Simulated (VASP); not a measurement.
# Nb2AlC (P6_3/mmc) in VASP: a series of runs, part 2 of 2

VASP 6.6.1. Earlier steps stand in the parts before.

**4. Relaxation of shape and atoms at fixed volume, PBEsol (13.89 Å³/atom)**

This run uses another cell than the first one, of 13.89 Å³/atom.

INCAR reads:

```
SYSTEM = Nb2AlC
PREC = Accurate ; ENCUT = 600
EDIFF = 1E-7 ; ISMEAR = 0
SIGMA = 0.1 ; LREAL = .False.
LASPH = .True. ; NELM = 80
ALGO = Normal ; ISIF = 4
LWAVE = .False. ; LCHARG = .False.
GGA = PS ; IBRION = 2
NSW = 50 ; EDIFFG = -0.01
```

KPOINTS reads:

```
Automatic mesh
0
Gamma
  12 12 4
  0 0 0
```

POSCAR reads:

```
Nb2AlC
1.0
    3.0591949780      0.0000000000      0.0000000000
   -1.5295974890      2.6493405661      0.0000000000
    0.0000000000      0.0000000000     13.7112348020
Al Nb C
2 4 2
Direct
    0.3333333333      0.6666666667      0.7500000000
    0.6666666667      0.3333333333      0.2500000000
    0.3333333333      0.6666666667      0.0890011488
    0.6666666667      0.3333333333      0.5890011488
    0.6666666667      0.3333333333      0.9109988512
    0.3333333333      0.6666666667      0.4109988512
    0.0000000000      0.0000000000      0.0000000000
    0.0000000000      0.0000000000      0.5000000000
```

Potentials or basis: VASP PAW PBE potentials, release 64 (Al, Nb_sv, C).

Command:

```bash
$ cat potpaw_PBE.64/Al/POTCAR potpaw_PBE.64/Nb_sv/POTCAR potpaw_PBE.64/C/POTCAR > POTCAR
$ mpirun -np 1 vasp_std > vasp.out
```

OUTCAR:

```text
SYSTEM = Nb2AlC
   PREC = Accurate
   ENCUT = 600
   EDIFF = 1E-7
   ISMEAR = 0
   LREAL = .False.
   LASPH = .True.
   NELM = 80
   ISIF = 4
   GGA = PS
   IBRION = 2
   NSW = 50
   EDIFFG = -0.01

 ion  position               nearest neighbor table
   1  0.333  0.667  0.750-   4 2.83   5 2.83   4 2.83   5 2.83   4 2.83   5 2.83
   2  0.667  0.333  0.250-   3 2.83   6 2.83   3 2.83   6 2.83   3 2.83   6 2.83
   3  0.333  0.667  0.089-   7 2.15   7 2.15   7 2.15   2 2.83   2 2.83   2 2.83   5 3.01   5 3.01
                             5 3.01
   4  0.667  0.333  0.589-   8 2.15   8 2.15   8 2.15   1 2.83   1 2.83   1 2.83   6 3.01   6 3.01
                             6 3.01
   5  0.667  0.333  0.911-   7 2.15   7 2.15   7 2.15   1 2.83   1 2.83   1 2.83   3 3.01   3 3.01
                             3 3.01
   6  0.333  0.667  0.411-   8 2.15   8 2.15   8 2.15   2 2.83   2 2.83   2 2.83   4 3.01   4 3.01
                             4 3.01
   7  0.000  0.000  0.000-   3 2.15   5 2.15   5 2.15   3 2.15   5 2.15   3 2.15
   8  0.000  0.000  0.500-   4 2.15   6 2.15   4 2.15   6 2.15   4 2.15   6 2.15

  LATTYP: Found a hexagonal cell.
 ALAT       =     3.0591949780
 C/A-ratio  =     4.4819748008

  Lattice vectors:

 A1 = (   3.0591949780,   0.0000000000,   0.0000000000)
 A2 = (  -1.5295974890,   2.6493405661,   0.0000000000)
 A3 = (   0.0000000000,   0.0000000000,  13.7112348020)

Analysis of symmetry for initial positions (statically):
=====================================================================
 Subroutine PRICEL returns:
 Original cell was already a primitive cell.

 Routine SETGRP: Setting up the symmetry group for a
 hexagonal supercell.

 Subroutine GETGRP returns: Found 24 space group operations
 (whereof 12 operations were pure point group operations)
 out of a pool of 24 trial point group operations.

The static configuration has the point symmetry D_3d.
 The point group associated with its full space group is D_6h.

Analysis of symmetry for dynamics (positions and initial velocities):
=====================================================================
 Subroutine PRICEL returns:
 Original cell was already a primitive cell.

 Routine SETGRP: Setting up the symmetry group for a
 hexagonal supercell.

 Subroutine GETGRP returns: Found 24 space group operations
 (whereof 12 operations were pure point group operations)
 out of a pool of 24 trial point group operations.

The dynamic configuration has the point symmetry D_3d.
 The point group associated with its full space group is D_6h.

 Subroutine INISYM returns: Found 24 space group operations
 (whereof 12 operations are pure point group operations),
 and found     1 'primitive' translations

----------------------------------------------------------------------------------------

                                     Primitive cell

  volume of cell :     111.1275

  direct lattice vectors                    reciprocal lattice vectors
     3.059194978  0.000000000  0.000000000     0.326883382  0.188726208  0.000000000
    -1.529597489  2.649340566  0.000000000     0.000000000  0.377452417  0.000000000
     0.000000000  0.000000000 13.711234802     0.000000000  0.000000000  0.072932891

  length of vectors
     3.059194978  3.059194978 13.711234802     0.377452417  0.377452417  0.072932891

[... 74 lines left out ...]
   k-points           NKPTS =     57   k-points in BZ     NKDIM =     57   number of bands    NBANDS=     39
   number of dos      NEDOS =    301   number of ions     NIONS =      8
   total plane-waves  NPLWV =  64512
   dimension x,y,z NGX =    24 NGY =   24 NGZ =  112
   dimension x,y,z NGXF=    48 NGYF=   48 NGZF=  224
   ions per type =               2   4   2
   NGX,Y,Z   is equivalent  to a cutoff of  13.04, 13.04, 13.58 a.u.
   NGXF,Y,Z  is equivalent  to a cutoff of  26.08, 26.08, 27.16 a.u.
 SYSTEM =  Nb2AlC
   PREC   = accura    normal or accurate (medium, high low for compatibility)
   ISTART =      0    job   : 0-new  1-cont  2-samecut
   ICHARG =      2    charge: 1-file 2-atom 10-const
   ISPIN  =      1    spin polarized calculation?
   LNONCOLLINEAR =      F non collinear calculations
   LSORBIT =      F    spin-orbit coupling
   LASPH  =      T    aspherical Exc in radial PAW
   ENCUT  =  600.0 eV  44.10 Ry    6.64 a.u.   6.11  6.11 27.38*2*pi/ulx,y,z
   NELM   =     80;   NELMIN=  2; NELMDL= -5     # of ELM steps
   EDIFF  = 0.1E-06   stopping-criterion for ELM
   LREAL  =      F    real-space projection
   EDIFFG = -.1E-01   stopping-criterion for IOM
   NSW    =     50    number of steps for IOM
   IBRION =      2    ionic relax: 0-MD 1-quasi-New 2-CG
   NFREE  =      1    steps in history (QN), initial steepest desc. (CG)
   ISIF   =      4    stress and relaxation
   ISYM   =      2    0-nonsym 1-usesym 2-fastsym
   POTIM  = 0.5000    time-step for ionic-motion
   TEBEG  =    0.0;   TEEND  =   0.0 temperature during run
   PSTRESS=    0.0 pullay stress
   NELECT =      66.0000    total number of electrons
   NUPDOWN=      -1.0000    fix difference up-down
   EMIN   =  10.00;   EMAX   =-10.00  energy-range for DOS
   EFERMI =   0.00;   METHOD = LEGACY
   ISMEAR =     0;   SIGMA  =   0.10  broadening in eV -4-tet -1-fermi 0-gaus
   EFERMI_NEDOS =   21; number of points for ismear=-14 and -15
   IALGO  =     38    algorithm
   IMIX   =      4    mixing-type and parameters
     AMIX     =   0.40;   BMIX     =  1.00
     AMIX_MAG =   1.60;   BMIX_MAG =  1.00
  volume/ion in A,a.u.               =      13.89        93.74
  Fermi-wavevector in a.u.,A,eV,Ry     =   1.376097  2.600446 25.764567  1.893642
  Thomas-Fermi vector in A             =   2.501373
   LORBIT       =      0    0 simple, 1 ext, 2 COOP (PROOUT), +10 PAW based schemes
   GGA     = PS    functional components
   LHFCALC =     F    Hartree Fock is set to
   AEXX    =    0.0000 exact exchange contribution
   IVDW    =     0    specifies the selected vdW correction
   LEPSILON=     F    determine dielectric tensor
   LRPA    =     F    only Hartree local field effects (RPA)
 conjugate gradient relaxation of ions
 non-spin polarized calculation
 Gauss-broadening in eV      SIGMA  =   0.10
  energy-cutoff  :      600.00
  volume of cell :      111.13
 maximum number of plane-waves:      3744
   NGX = 13   NGY = 13   NGZ = 55

--------------------------------------- Ionic step        1  -------------------------------------------

 number of electron      66.0000004 magnetization

 Free energy of the ion-electron system (eV)
  ---------------------------------------------------
  ext. energy  EPLUGINS =         0.00000000
  ---------------------------------------------------
  free energy    TOTEN  =       -75.92735615 eV

  energy without entropy =      -75.91365097  energy(sigma->0) =      -75.92050356

------------------------ aborting loop because EDIFF is reached ----------------------------------------

  FORCE on cell =-STRESS in cart. coord.  units (eV):
  Direction    XX          YY          ZZ          XY          YZ          ZX
  --------------------------------------------------------------------------------------
  -------------------------------------------------------------------------------------
  Total        4.5599249      4.5599249      4.8487861      0.0000000     -0.0000000      0.0000000
  in kB       65.7425817     65.7425817     69.9072297      0.0000000     -0.0000000      0.0000000
  external PRESSURE =      67.1307977 kB  Pullay stress =       0.0000000 kB
[... 71 lines left out ...]
--------------------------------------- Ionic step        3  -------------------------------------------

 number of electron      66.0000003 magnetization

 Free energy of the ion-electron system (eV)
  ---------------------------------------------------
  ext. energy  EPLUGINS =         0.00000000
  ---------------------------------------------------
  free energy    TOTEN  =       -75.93641257 eV

  energy without entropy =      -75.92406997  energy(sigma->0) =      -75.93024127

 E-fermi :  10.8494     XC(G=0): -12.2520

 val. band max:       10.7858292319   @ k =   0.3333   0.1667   0.0000
 cond. band min:      10.8664462501   @ k =   0.0833   0.0833   0.0000
 fundamental gap:      0.0806170181
 Fermi energy:        10.8493923602

 k-point     1 :       0.0000    0.0000    0.0000
  band No.  band energies     occupation
      1     -44.0745      2.00000
      2     -44.0743      2.00000
      3     -43.9818      2.00000
      4     -43.9815      2.00000
      5     -20.6362      2.00000
      6     -20.6269      2.00000
[... 997 lines left out ...]
     38      13.1374      0.00000
     39      13.2665      0.00000

 [... further k-points ...]

------------------------ aborting loop because EDIFF is reached ----------------------------------------

  FORCE on cell =-STRESS in cart. coord.  units (eV):
  Direction    XX          YY          ZZ          XY          YZ          ZX
  --------------------------------------------------------------------------------------
  -------------------------------------------------------------------------------------
  Total        4.0448512      4.0448512      4.0127314      0.0000000      0.0000000      0.0000000
  in kB       58.3165222     58.3165222     57.8534360      0.0000000      0.0000000      0.0000000
  external PRESSURE =      58.1621601 kB  Pullay stress =       0.0000000 kB
[... 23 lines left out ...]
  FREE ENERGIE OF THE ION-ELECTRON SYSTEM (eV)
  ---------------------------------------------------
  free  energy   TOTEN  =       -75.9364125695 eV

  energy  without entropy=      -75.9240699694  energy(sigma->0) =      -75.93024127

 reached required accuracy - stopping structural energy minimisation
```

It took 15 min on 1 thread of Intel Xeon Platinum 8259CL at 2.50GHz (Skylake/Cascade Lake), shared host; peak memory 0.41 GiB.

Results:

```
Free energy               : -75.9364 eV
Energy gained by relaxing : 1.1 meV/atom
Ionic steps               : 3
Pressure after relaxing   : 5.8 GPa
Band gap on the k mesh    : zero (bands 33 and 34 overlap by 2.59 eV)
```

Step by step:
| step | energy change (eV) | largest force (eV/Å) | pressure (GPa) | volume (Å³) |
| --- | --- | --- | --- | --- |
| 1 | 0.0000 | 0.3583 | 6.71 | 111.13 |
| 2 | -0.0077 | 0.1377 | 5.48 | 111.13 |
| 3 | -0.0091 | 0.0010 | 5.82 | 111.13 |

Final structure:
```cif
data_structure
_symmetry_space_group_name_H-M 'P 1'
_symmetry_Int_Tables_number 1
_cell_length_a 3.0579
_cell_length_b 3.0579
_cell_length_c 13.7227
_cell_angle_alpha 90.000
_cell_angle_beta 90.000
_cell_angle_gamma 120.000
_cell_volume 111.13
loop_
_atom_site_label
_atom_site_type_symbol
_atom_site_fract_x
_atom_site_fract_y
_atom_site_fract_z
_atom_site_occupancy
Al1 Al 0.33333 0.66667 0.75000 1
Al2 Al 0.66667 0.33333 0.25000 1
Nb1 Nb 0.33333 0.66667 0.08991 1
Nb2 Nb 0.66667 0.33333 0.58991 1
Nb3 Nb 0.66667 0.33333 0.91009 1
Nb4 Nb 0.33333 0.66667 0.41009 1
C1 C 0.00000 0.00000 0.00000 1
C2 C 0.00000 0.00000 0.50000 1
```

Levels at points of the mesh, in eV from the Fermi level:
```tsv
k point	band 31	band 32	band 33	band 34	band 35	band 36
(0.00, 0.00, 0.00)	-0.34	-0.34	-0.31	-0.31	1.13	1.13
(0.50, 0.00, 0.00)	-1.36	-1.25	1.15	1.55	1.72	1.84
(0.00, 0.00, 0.50)	-0.32	-0.32	-0.32	-0.32	1.18	1.18
(0.50, 0.00, 0.50)	-1.31	-1.31	1.60	1.60	1.75	1.75
```

Caveat: the PAW data sets were made with another functional, which shifts forces and pressure a little.

**5. Single point, PBEsol (13.46 Å³/atom)**

INCAR reads:

```
PREC     = Accurate       # precision mode
ENCUT    = 520            # plane-wave cutoff, eV
EDIFF    = 1E-6           # SCF threshold, eV
ISMEAR   = 0              # smearing method
SIGMA    = 0.1            # smearing width, eV
LREAL    = F              # projectors in reciprocal space
LASPH    = T              # aspherical terms in the spheres
NELM     = 80             # most SCF steps
ALGO     = Normal         # electronic algorithm
ISIF     = 2              # what is computed and relaxed
LWAVE    = F              # write WAVECAR
LCHARG   = F              # write CHGCAR
GGA      = PS             # functional
NBANDS   = 43             # bands
```

KPOINTS reads:

```
regular mesh
0
Gamma
  12 12 4
```

POSCAR reads:

```
Nb2AlC
1.0
    3.0266578182      0.0000000000      0.0000000000
   -1.5133289091      2.6211625591      0.0000000000
    0.0000000000      0.0000000000     13.5743909925
Al Nb C
2 4 2
Direct
    0.3333333333      0.6666666667      0.7500000000
    0.6666666667      0.3333333333      0.2500000000
    0.3333333333      0.6666666667      0.0908953422
    0.6666666667      0.3333333333      0.5908953422
    0.6666666667      0.3333333333      0.9091046578
    0.3333333333      0.6666666667      0.4091046578
    0.0000000000      0.0000000000      0.0000000000
    0.0000000000      0.0000000000      0.5000000000
```

Potentials or basis: VASP PAW PBE potentials, release 64 (Al, Nb_sv, C).

Command:

```bash
$ cat potpaw_PBE.64/Al/POTCAR potpaw_PBE.64/Nb_sv/POTCAR potpaw_PBE.64/C/POTCAR > POTCAR
$ mpirun -np 1 vasp_std > vasp.out
```

OUTCAR:

```text
PREC = Accurate
   ENCUT = 520
   EDIFF = 1E-6
   ISMEAR = 0
   LREAL = F
   LASPH = T
   NELM = 80
   ISIF = 2
   GGA = PS

 ion  position               nearest neighbor table
   1  0.333  0.667  0.750-   4 2.78   5 2.78   4 2.78   5 2.78   4 2.78   5 2.78
   2  0.667  0.333  0.250-   3 2.78   6 2.78   3 2.78   6 2.78   3 2.78   6 2.78
   3  0.333  0.667  0.091-   7 2.14   7 2.14   7 2.14   2 2.78   2 2.78   2 2.78   5 3.02   5 3.02
                             5 3.02
   4  0.667  0.333  0.591-   8 2.14   8 2.14   8 2.14   1 2.78   1 2.78   1 2.78   6 3.02   6 3.02
                             6 3.02
   5  0.667  0.333  0.909-   7 2.14   7 2.14   7 2.14   1 2.78   1 2.78   1 2.78   3 3.02   3 3.02
[... 1325 lines left out ...]
  in kB      128.7393370    128.7393370    130.4240873      0.0000000      0.0000000     -0.0000000
  external PRESSURE =     129.3009204 kB  Pullay stress =       0.0000000 kB

 VOLUME and BASIS-vectors are now :
 -----------------------------------------------------------------------------
  energy-cutoff  :      520.00
  volume of cell :      107.69
      direct lattice vectors                 reciprocal lattice vectors
     3.026657818  0.000000000  0.000000000     0.330397442  0.190755052  0.000000000
    -1.513328909  2.621162559  0.000000000     0.000000000  0.381510104  0.000000000
     0.000000000  0.000000000 13.574390992     0.000000000  0.000000000  0.073668130

 POSITION                                       TOTAL-FORCE (eV/Angst)
 -----------------------------------------------------------------------------------
     -0.00000      1.74744     10.18079        -0.000000      0.000000      0.000000
      1.51333      0.87372      3.39360        -0.000000      0.000000      0.000000
     -0.00000      1.74744      1.23385        -0.000000     -0.000000     -0.020199
      1.51333      0.87372      8.02104         0.000000      0.000000     -0.020199
      1.51333      0.87372     12.34054         0.000000      0.000000      0.020199
     -0.00000      1.74744      5.55335        -0.000000     -0.000000      0.020199
      0.00000      0.00000      0.00000        -0.000000      0.000000      0.000000
      0.00000      0.00000      6.78720        -0.000000      0.000000      0.000000
 -----------------------------------------------------------------------------------
    total drift:                               -0.000001      0.000000     -0.000000

  FREE ENERGIE OF THE ION-ELECTRON SYSTEM (eV)
  ---------------------------------------------------
  free  energy   TOTEN  =       -75.7319195654 eV

  energy  without entropy=      -75.7210591463  energy(sigma->0) =      -75.72648936
```

stdout:

```text
POSCAR found type information on POSCAR AlNbC
 POSCAR found :  3 types and       8 ions
 scaLAPACK will be used
 -----------------------------------------------------------------------------
|                                                                             |
|                                                                             |
|     You enforced a specific xc type in the INCAR file but a different       |
|     I HOPE YOU KNOW WHAT YOU ARE DOING!                                     |
|                                                                             |
 -----------------------------------------------------------------------------

 LDA part: xc-table for (Slater+PW92), standard interpolation
 POSCAR, INCAR and KPOINTS ok, starting setup
 FFT: planning ... GRIDC
 FFT: planning ... GRID_SOFT
 FFT: planning ... GRID
 WAVECAR not read
 entering main loop
```

Wall time 7.4 min (1 thread of Intel Xeon 8259CL, shared host); peak memory 0.37 GiB.

Results:

| Property | Result |
| --- | --- |
| Free energy | -75.7319 eV |
| Pressure | 12.9 GPa |
| Largest force | 0.020 eV/Å |
| Band gap on the k mesh | zero (bands 33 and 34 overlap by 2.70 eV) |

Forces on the atoms (eV/Å):
```
Al   0.000  0.000  0.000
Al   0.000  0.000  0.000
Nb   0.000  0.000 -0.020
Nb   0.000  0.000 -0.020
Nb   0.000  0.000  0.020
Nb   0.000  0.000  0.020
C    0.000  0.000  0.000
C    0.000  0.000  0.000
```

Caveat: the cell stands under pressure; the PAW data sets were made with another functional, which shifts forces and pressure a little.

**6. Overview**

| task | cell | cutoff (eV) | gap on the mesh (eV) | pressure (GPa) |
| --- | --- | --- | --- | --- |
| relaxation of shape and atoms at fixed volume | relaxed from a = 3.027, b = 3.027, c = 13.571 Å, angles 90.0, 90.0, 120.0°, 8 atoms, atomic positions A | 600 | none | 13.0 |
| relaxation of shape and atoms at fixed volume | relaxed from a = 3.121, b = 3.121, c = 13.988 Å, angles 90.0, 90.0, 120.0°, 8 atoms, atomic positions B | 600 | none | -5.4 |
| relaxation of shape and atoms at fixed volume | relaxed from a = 3.059, b = 3.059, c = 13.711 Å, angles 90.0, 90.0, 120.0°, 8 atoms, atomic positions B | 600 | none | 5.8 |
| single point | a = 3.027, b = 3.027, c = 13.574 Å, angles 90.0, 90.0, 120.0°, 8 atoms, atomic positions C | 520 | none | 12.9 |

Alike in all rows: level PBEsol; potentials or basis VASP PAW PBE potentials, release 64 (Al, Nb_sv, C); no spin polarisation; k mesh 12 × 12 × 4; smearing gaussian 0.1 eV.

Caveats: the PAW data sets were made with another functional, which shifts forces and pressure a little; the cell stands under pressure (at least some runs).

Total energies depend on the potentials used, so only differences within one code and one set of settings carry meaning.
